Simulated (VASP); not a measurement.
# GaSi15 (a cell with a defect) in VASP: further runs

Runs on GaSi15 (a cell with a defect). Level: PBE0. Tasks: single point.

Program: VASP 6.6.1. These are calculated values, not measurements. Logs are shortened: lines on timing, memory, paths and dates and some standing lists are left out, and cuts for length are marked.

### Step 1. The cell of the first run

The cell holds a defect, 32 atoms: a = 9.474 Å, b = 9.474 Å, c = 9.474 Å, α = 109.47°, β = 109.47°, γ = 109.47°.

### Step 2. Single point, PBE0

POSCAR reads:

```
GaSi15
1.0
   -5.4697269702      5.4697269702      5.4697269702
    5.4697269702     -5.4697269702      5.4697269702
    5.4697269702      5.4697269702     -5.4697269702
Si Ga
30 2
Direct
   -0.0012533024     -0.0003328268      0.2491435225
   -0.0012533024      0.2491435225     -0.0003328268
    0.0000756666      0.5000000000      0.7525066107
    0.0000756666      0.7525066107      0.5000000000
    0.2513422194      0.0010169257      0.0010169257
    0.2496031751      0.2505236507      0.7508564775
    0.2496031751      0.7508564775      0.2505236507
    0.4990795244      0.0003328268      0.7494763493
    0.5018462135      0.2478171275      0.5000000000
    0.5018462135      0.5000000000      0.2478171275
    0.4990795244      0.7494763493      0.0003328268
    0.7503252937     -0.0010169257      0.5000000000
    0.7475690559      0.2474933893      0.2474933893
    0.7503252937      0.5000000000     -0.0010169257
    0.7540290860      0.7521828725      0.7521828725
   -0.0003252937      0.0010169257      0.5000000000
   -0.0040290860      0.2478171275      0.2478171275
   -0.0003252937      0.5000000000      0.0010169257
    0.0024309441      0.7525066107      0.7525066107
    0.2509204756     -0.0003328268      0.2505236507
    0.2509204756      0.2505236507     -0.0003328268
    0.2481537865      0.5000000000      0.7521828725
    0.2481537865      0.7521828725      0.5000000000
    0.4986577806     -0.0010169257     -0.0010169257
    0.5003968249      0.2491435225      0.7494763493
    0.5003968249      0.7494763493      0.2491435225
    0.7512533024      0.0003328268      0.7508564775
    0.7499243334      0.2474933893      0.5000000000
    0.7499243334      0.5000000000      0.2474933893
    0.7512533024      0.7508564775      0.0003328268
    0.2484629140      0.5000000000      0.5000000000
    0.5015370860      0.5000000000      0.5000000000
```

INCAR.step1 reads:

```
SYSTEM = GaSi15
PREC = Accurate ; ENCUT = 400
EDIFF = 1E-5 ; ISMEAR = -1
SIGMA = 0.01 ; LREAL = Auto
LASPH = .TRUE. ; NELM = 120
ALGO = Normal ; ISIF = 2
LWAVE = .TRUE. ; GGA = PE
NELECT = 148.0 ; NBANDS = 95
GGA_COMPAT = .FALSE.
```

INCAR.step2 reads:

```
SYSTEM = GaSi15
PREC = Accurate ; ENCUT = 400
EDIFF = 1E-6 ; ISMEAR = -1
SIGMA = 0.01 ; LREAL = Auto
LASPH = .TRUE. ; NELM = 120
ALGO = Normal ; ISIF = 2
LWAVE = .FALSE. ; LCHARG = .TRUE.
GGA = PE ; LHFCALC = .TRUE.
AEXX = 0.25 ; PRECFOCK = Fast
LELF = .TRUE. ; LVHAR = .TRUE.
ISTART = 1 ; NELECT = 148.0
NBANDS = 95 ; GGA_COMPAT = .FALSE.
```

KPOINTS reads:

```
Automatic mesh
0
Gamma
  1 1 1
  0.25 0.25 0.25
```

Potentials or basis: VASP PAW PBE potentials, release 64 (Si, Ga_d).

Run with:

```sh
$ cat potpaw_PBE.64/Si/POTCAR potpaw_PBE.64/Ga_d/POTCAR > POTCAR
$ cp INCAR.step1 INCAR
$ mpirun -np 1 vasp_std > vasp.out
$ cp INCAR.step2 INCAR
$ mpirun -np 1 vasp_std > vasp.out
```

OUTCAR:

```text
SYSTEM = GaSi15
   PREC = Accurate
   ENCUT = 400
   EDIFF = 1E-6
   ISMEAR = -1
   LREAL = Auto
   LASPH = .TRUE.
   NELM = 120
   ISIF = 2
   GGA = PE
   LHFCALC = .TRUE.
   AEXX = 0.25
   PRECFOCK = Fast
   ISTART = 1
   NELECT = 148.0

 ion  position               nearest neighbor table
   1  0.999  1.000  0.249-  30 2.35  17 2.36  16 2.37  20 2.38
   2  0.999  0.249  1.000-  27 2.35  17 2.36  18 2.37  21 2.38
   3  0.000  0.500  0.753-  22 2.35  18 2.36  28 2.38  19 2.38
   4  0.000  0.753  0.500-  23 2.35  16 2.36  29 2.38  19 2.38
   5  0.251  0.001  0.001-  19 2.36  24 2.36  21 2.37  20 2.37
   6  0.250  0.251  0.751-  21 2.35  22 2.36  16 2.37  25 2.38
[... 24 lines left out ...]
  31  0.248  0.500  0.500-  22 2.39  23 2.39  17 2.39  32 2.40
  32  0.502  0.500  0.500-   9 2.39  10 2.39  15 2.39  31 2.40

  LATTYP: Found a body centered cubic cell.
 ALAT       =    10.9394539404

  Lattice vectors:

 A1 = (  -5.4697269702,   5.4697269702,   5.4697269702)
 A2 = (   5.4697269702,  -5.4697269702,   5.4697269702)
 A3 = (   5.4697269702,   5.4697269702,  -5.4697269702)

Analysis of symmetry for initial positions (statically):
=====================================================================
 Subroutine PRICEL returns:
 Original cell was already a primitive cell.

 Routine SETGRP: Setting up the symmetry group for a
 body centered cubic supercell.

 Subroutine GETGRP returns: Found 12 space group operations
 (whereof  2 operations were pure point group operations)
 out of a pool of 48 trial point group operations.

The static configuration has the point symmetry C_1h.
 The point group associated with its full space group is D_3d.

Analysis of symmetry for dynamics (positions and initial velocities):
=====================================================================
 Subroutine PRICEL returns:
 Original cell was already a primitive cell.

 Routine SETGRP: Setting up the symmetry group for a
 body centered cubic supercell.

 Subroutine GETGRP returns: Found 12 space group operations
 (whereof  2 operations were pure point group operations)
 out of a pool of 48 trial point group operations.

The dynamic configuration has the point symmetry C_1h.
 The point group associated with its full space group is D_3d.

 Subroutine INISYM returns: Found 12 space group operations
 (whereof  2 operations are pure point group operations),
 and found     1 'primitive' translations

----------------------------------------------------------------------------------------

                                     Primitive cell

  volume of cell :     654.5713

  direct lattice vectors                    reciprocal lattice vectors
    -5.469726970  5.469726970  5.469726970     0.000000000  0.091412241  0.091412241
     5.469726970 -5.469726970  5.469726970     0.091412241  0.000000000  0.091412241
     5.469726970  5.469726970 -5.469726970     0.091412241  0.091412241  0.000000000

  length of vectors
     9.473845016  9.473845016  9.473845016     0.129276431  0.129276431  0.129276431

  position of ions in fractional coordinates (direct lattice)
     0.998746698  0.999667173  0.249143522
     0.998746698  0.249143522  0.999667173
     0.000075667  0.500000000  0.752506611
     0.000075667  0.752506611  0.500000000
     0.251342219  0.001016926  0.001016926
     0.249603175  0.250523651  0.750856478
[... 24 lines left out ...]
     0.248462914  0.500000000  0.500000000
     0.501537086  0.500000000  0.500000000

  ion indices of the primitive-cell ions
   primitive index   ion index
                 1           1
                 2           2
                 3           3
                 4           4
                 5           5
                 6           6
[... 24 lines left out ...]
                31          31
                32          32

----------------------------------------------------------------------------------------

 KPOINTS: Automatic mesh

Automatic generation of k-mesh.
 Grid dimensions read from file:
 generate k-points for:    1    1    1

 Generating k-lattice:

  Cartesian coordinates                     Fractional coordinates (reciprocal lattice)
     0.000000000  0.091412241  0.091412241     1.000000000  0.000000000  0.000000000
     0.091412241  0.000000000  0.091412241     0.000000000  1.000000000  0.000000000
     0.091412241  0.091412241  0.000000000     0.000000000  0.000000000  1.000000000

  Length of vectors
     0.129276431  0.129276431  0.129276431

  Shift w.r.t. Gamma in fractional coordinates (k-lattice)
     0.250000000  0.250000000  0.250000000

 Subroutine IBZKPT returns following result:
 ===========================================

 Found      1 irreducible k-points:

 Following reciprocal coordinates:
            Coordinates               Weight
  0.250000  0.250000  0.250000      2.000000
   k-points           NKPTS =      1   k-points in BZ     NKDIM =      2   number of bands    NBANDS=     95
   number of dos      NEDOS =    301   number of ions     NIONS =     32
   total plane-waves  NPLWV = 262144
   dimension x,y,z NGX =    64 NGY =   64 NGZ =   64
   dimension x,y,z NGXF=   128 NGYF=  128 NGZF=  128
   ions per type =              30   2
   NGX,Y,Z   is equivalent  to a cutoff of  11.23, 11.23, 11.23 a.u.
   NGXF,Y,Z  is equivalent  to a cutoff of  22.46, 22.46, 22.46 a.u.
 SYSTEM =  GaSi15
   PREC   = accura    normal or accurate (medium, high low for compatibility)
   ISTART =      1    job   : 0-new  1-cont  2-samecut
   ICHARG =      0    charge: 1-file 2-atom 10-const
   ISPIN  =      1    spin polarized calculation?
   LNONCOLLINEAR =      F non collinear calculations
   LSORBIT =      F    spin-orbit coupling
   LASPH  =      T    aspherical Exc in radial PAW
   ENCUT  =  400.0 eV  29.40 Ry    5.42 a.u.  15.45 15.45 15.45*2*pi/ulx,y,z
   NELM   =    120;   NELMIN=  2; NELMDL=  0     # of ELM steps
   EDIFF  = 0.1E-05   stopping-criterion for ELM
   LREAL  =      T    real-space projection
   EDIFFG = 0.1E-04   stopping-criterion for IOM
   NSW    =      0    number of steps for IOM
   IBRION =     -1    ionic relax: 0-MD 1-quasi-New 2-CG
   NFREE  =      0    steps in history (QN), initial steepest desc. (CG)
   ISIF   =      2    stress and relaxation
   ISYM   =      3    0-nonsym 1-usesym 2-fastsym
   POTIM  = 0.5000    time-step for ionic-motion
   TEBEG  =    0.0;   TEEND  =   0.0 temperature during run
   PSTRESS=    0.0 pullay stress
   NELECT =     148.0000    total number of electrons
   NUPDOWN=      -1.0000    fix difference up-down
   EMIN   =  10.00;   EMAX   =-10.00  energy-range for DOS
   EFERMI =   0.00;   METHOD = LEGACY
   ISMEAR =    -1;   SIGMA  =   0.01  broadening in eV -4-tet -1-fermi 0-gaus
   EFERMI_NEDOS =   21; number of points for ismear=-14 and -15
   IALGO  =     38    algorithm
   IMIX   =      1    mixing-type and parameters
     AMIX     =   0.40;   BMIX     =  1.00
     AMIX_MAG =   1.60;   BMIX_MAG =  1.00
  volume/ion in A,a.u.               =      20.46       138.04
  Fermi-wavevector in a.u.,A,eV,Ry     =   0.997340  1.884699 13.533530  0.994686
  Thomas-Fermi vector in A             =   2.129489
   LORBIT       =      0    0 simple, 1 ext, 2 COOP (PROOUT), +10 PAW based schemes
   GGA     = PE    functional components
   LHFCALC =     T    Hartree Fock is set to
   PRECFOCK=fast      Normal, Fast or Accurate (Low or Medium for compatibility)
   ENCUT4O =  -1.0   cutoff for four orbital integrals eV
   NKREDX  =     1    reduce k-point grid by
   NKREDY  =     1    reduce k-point grid by
   NKREDZ  =     1    reduce k-point grid by
   AEXX    =    0.2500 exact exchange contribution
   HFSCREEN=    0.0000 screening length (either q_TF or 0.3 A-1)
   HFSCREENC=   0.0000 screening length for correlation (either q_TF or 0.3 A-1)
   ENCUTFOCK=  -1.0 apply spherical cutoff to Coloumb kernel
   IVDW    =     0    specifies the selected vdW correction
   LEPSILON=     F    determine dielectric tensor
   LRPA    =     F    only Hartree local field effects (RPA)
 non-spin polarized calculation
  energy-cutoff  :      400.00
  volume of cell :      654.57
 maximum number of plane-waves:     11872
 NGX is ok and might be reduce to    64
  NGX = 32; NGY = 32; NGZ = 32

 number of electron     148.0000004 magnetization

 Free energy of the ion-electron system (eV)
  ---------------------------------------------------
  ext. energy  EPLUGINS =         0.00000000
  ---------------------------------------------------
  free energy    TOTEN  =      -197.16745876 eV

  energy without entropy =     -197.16745876  energy(sigma->0) =     -197.16745876

 E-fermi :   5.2706     XC(G=0):  -7.4692

 val. band max:        4.9956521803   @ k =   0.2500   0.2500   0.2500
 cond. band min:       7.5503878310   @ k =   0.2500   0.2500   0.2500
 fundamental gap:      2.5547356507
 Fermi energy:         5.2706310192

 k-point     1 :       0.2500    0.2500    0.2500
  band No.  band energies     occupation
      1     -11.6222      2.00000
      2     -11.4949      2.00000
      3     -11.4949      2.00000
      4     -11.4480      2.00000
      5     -11.4480      2.00000
      6     -11.3950      2.00000
[... 78 lines left out ...]
     85       7.9393      0.00000
     86       7.9393      0.00000
 [bands above 86 left out]

------------------------ aborting loop because EDIFF is reached ----------------------------------------

  FORCE on cell =-STRESS in cart. coord.  units (eV):
  Direction    XX          YY          ZZ          XY          YZ          ZX
  --------------------------------------------------------------------------------------
  -------------------------------------------------------------------------------------
  Total       16.0347297     16.0347297     16.0347297     -0.0228721      0.0228721     -0.0228721
  in kB       39.2477975     39.2477975     39.2477975     -0.0559834      0.0559834     -0.0559834
  external PRESSURE =      39.2477975 kB  Pullay stress =       0.0000000 kB

 VOLUME and BASIS-vectors are now :
 -----------------------------------------------------------------------------
  energy-cutoff  :      400.00
  volume of cell :      654.57
      direct lattice vectors                 reciprocal lattice vectors
    -5.469726970  5.469726970  5.469726970     0.000000000  0.091412241  0.091412241
     5.469726970 -5.469726970  5.469726970     0.091412241  0.000000000  0.091412241
     5.469726970  5.469726970 -5.469726970     0.091412241  0.091412241  0.000000000

 POSITION                                       TOTAL-FORCE (eV/Angst)
 -----------------------------------------------------------------------------------
      1.36778      1.35771      9.56803        -0.000573     -0.009688     -0.000829
      1.36778      9.56803      1.35771        -0.000573     -0.000829     -0.009688
      6.85046      1.38156     -1.38073        -0.003018      0.010977      0.003018
      6.85046     -1.38073      1.38156        -0.003018      0.003018      0.010977
     -1.36365      1.37477      1.37477        -0.005701     -0.000611     -0.000611
      4.11201      4.10195     -1.37142         0.009688      0.000573     -0.000829
[... 24 lines left out ...]
      4.11070      1.35902      1.35902        -0.000248      0.000248      0.000248
      2.72646      2.74327      2.74327         0.000248     -0.000248     -0.000248
 -----------------------------------------------------------------------------------
    total drift:                                0.000000     -0.000000      0.000000

  FREE ENERGIE OF THE ION-ELECTRON SYSTEM (eV)
  ---------------------------------------------------
  free  energy   TOTEN  =      -197.1674587586 eV

  energy  without entropy=     -197.1674587586  energy(sigma->0) =     -197.16745876
```

Wall time 8.7 min (1 thread of Oxide Virtual Turin-like, shared host); peak memory 0.57 GiB.

What came out:

- Free energy: -197.1675 eV
- Largest force: 0.034 eV/Å

Forces in eV/Å, atoms in the order of the input:
```
Si  -0.001 -0.010 -0.001
Si  -0.001 -0.001 -0.010
Si  -0.003  0.011  0.003
Si  -0.003  0.003  0.011
Si  -0.006 -0.001 -0.001
Si   0.010  0.001 -0.001
Si   0.010 -0.001  0.001
Si   0.001 -0.010  0.001
Si  -0.022  0.022 -0.011
Si  -0.022 -0.011  0.022
Si   0.001  0.001 -0.010
Si   0.001 -0.001  0.006
Si  -0.011  0.003  0.003
Si   0.001  0.006 -0.001
Si   0.011  0.022  0.022
Si  -0.001  0.001 -0.006
Si  -0.011 -0.022 -0.022
Si  -0.001 -0.006  0.001
Si   0.011 -0.003 -0.003
Si  -0.001  0.010 -0.001
Si  -0.001 -0.001  0.010
Si   0.022  0.011 -0.022
Si   0.022 -0.022  0.011
Si   0.006  0.001  0.001
Si  -0.010  0.001 -0.001
Si  -0.010 -0.001  0.001
Si   0.001  0.010  0.001
Si   0.003 -0.003 -0.011
Si   0.003 -0.011 -0.003
Si   0.001  0.001  0.010
Ga   0.000  0.000  0.000
Ga   0.000  0.000  0.000
```

Caveat: the k points lie up to 0.81 Å⁻¹ apart, too coarse for converged energies, forces and pressures; the cell carries a net charge on a neutralising background, which shifts energy and pressure; the cell is charged against a uniform background, so pressure and absolute levels hang on convention; the PAW data sets were made with another functional, which shifts forces and pressure a little.

(Part 1 of 2 ends here.)
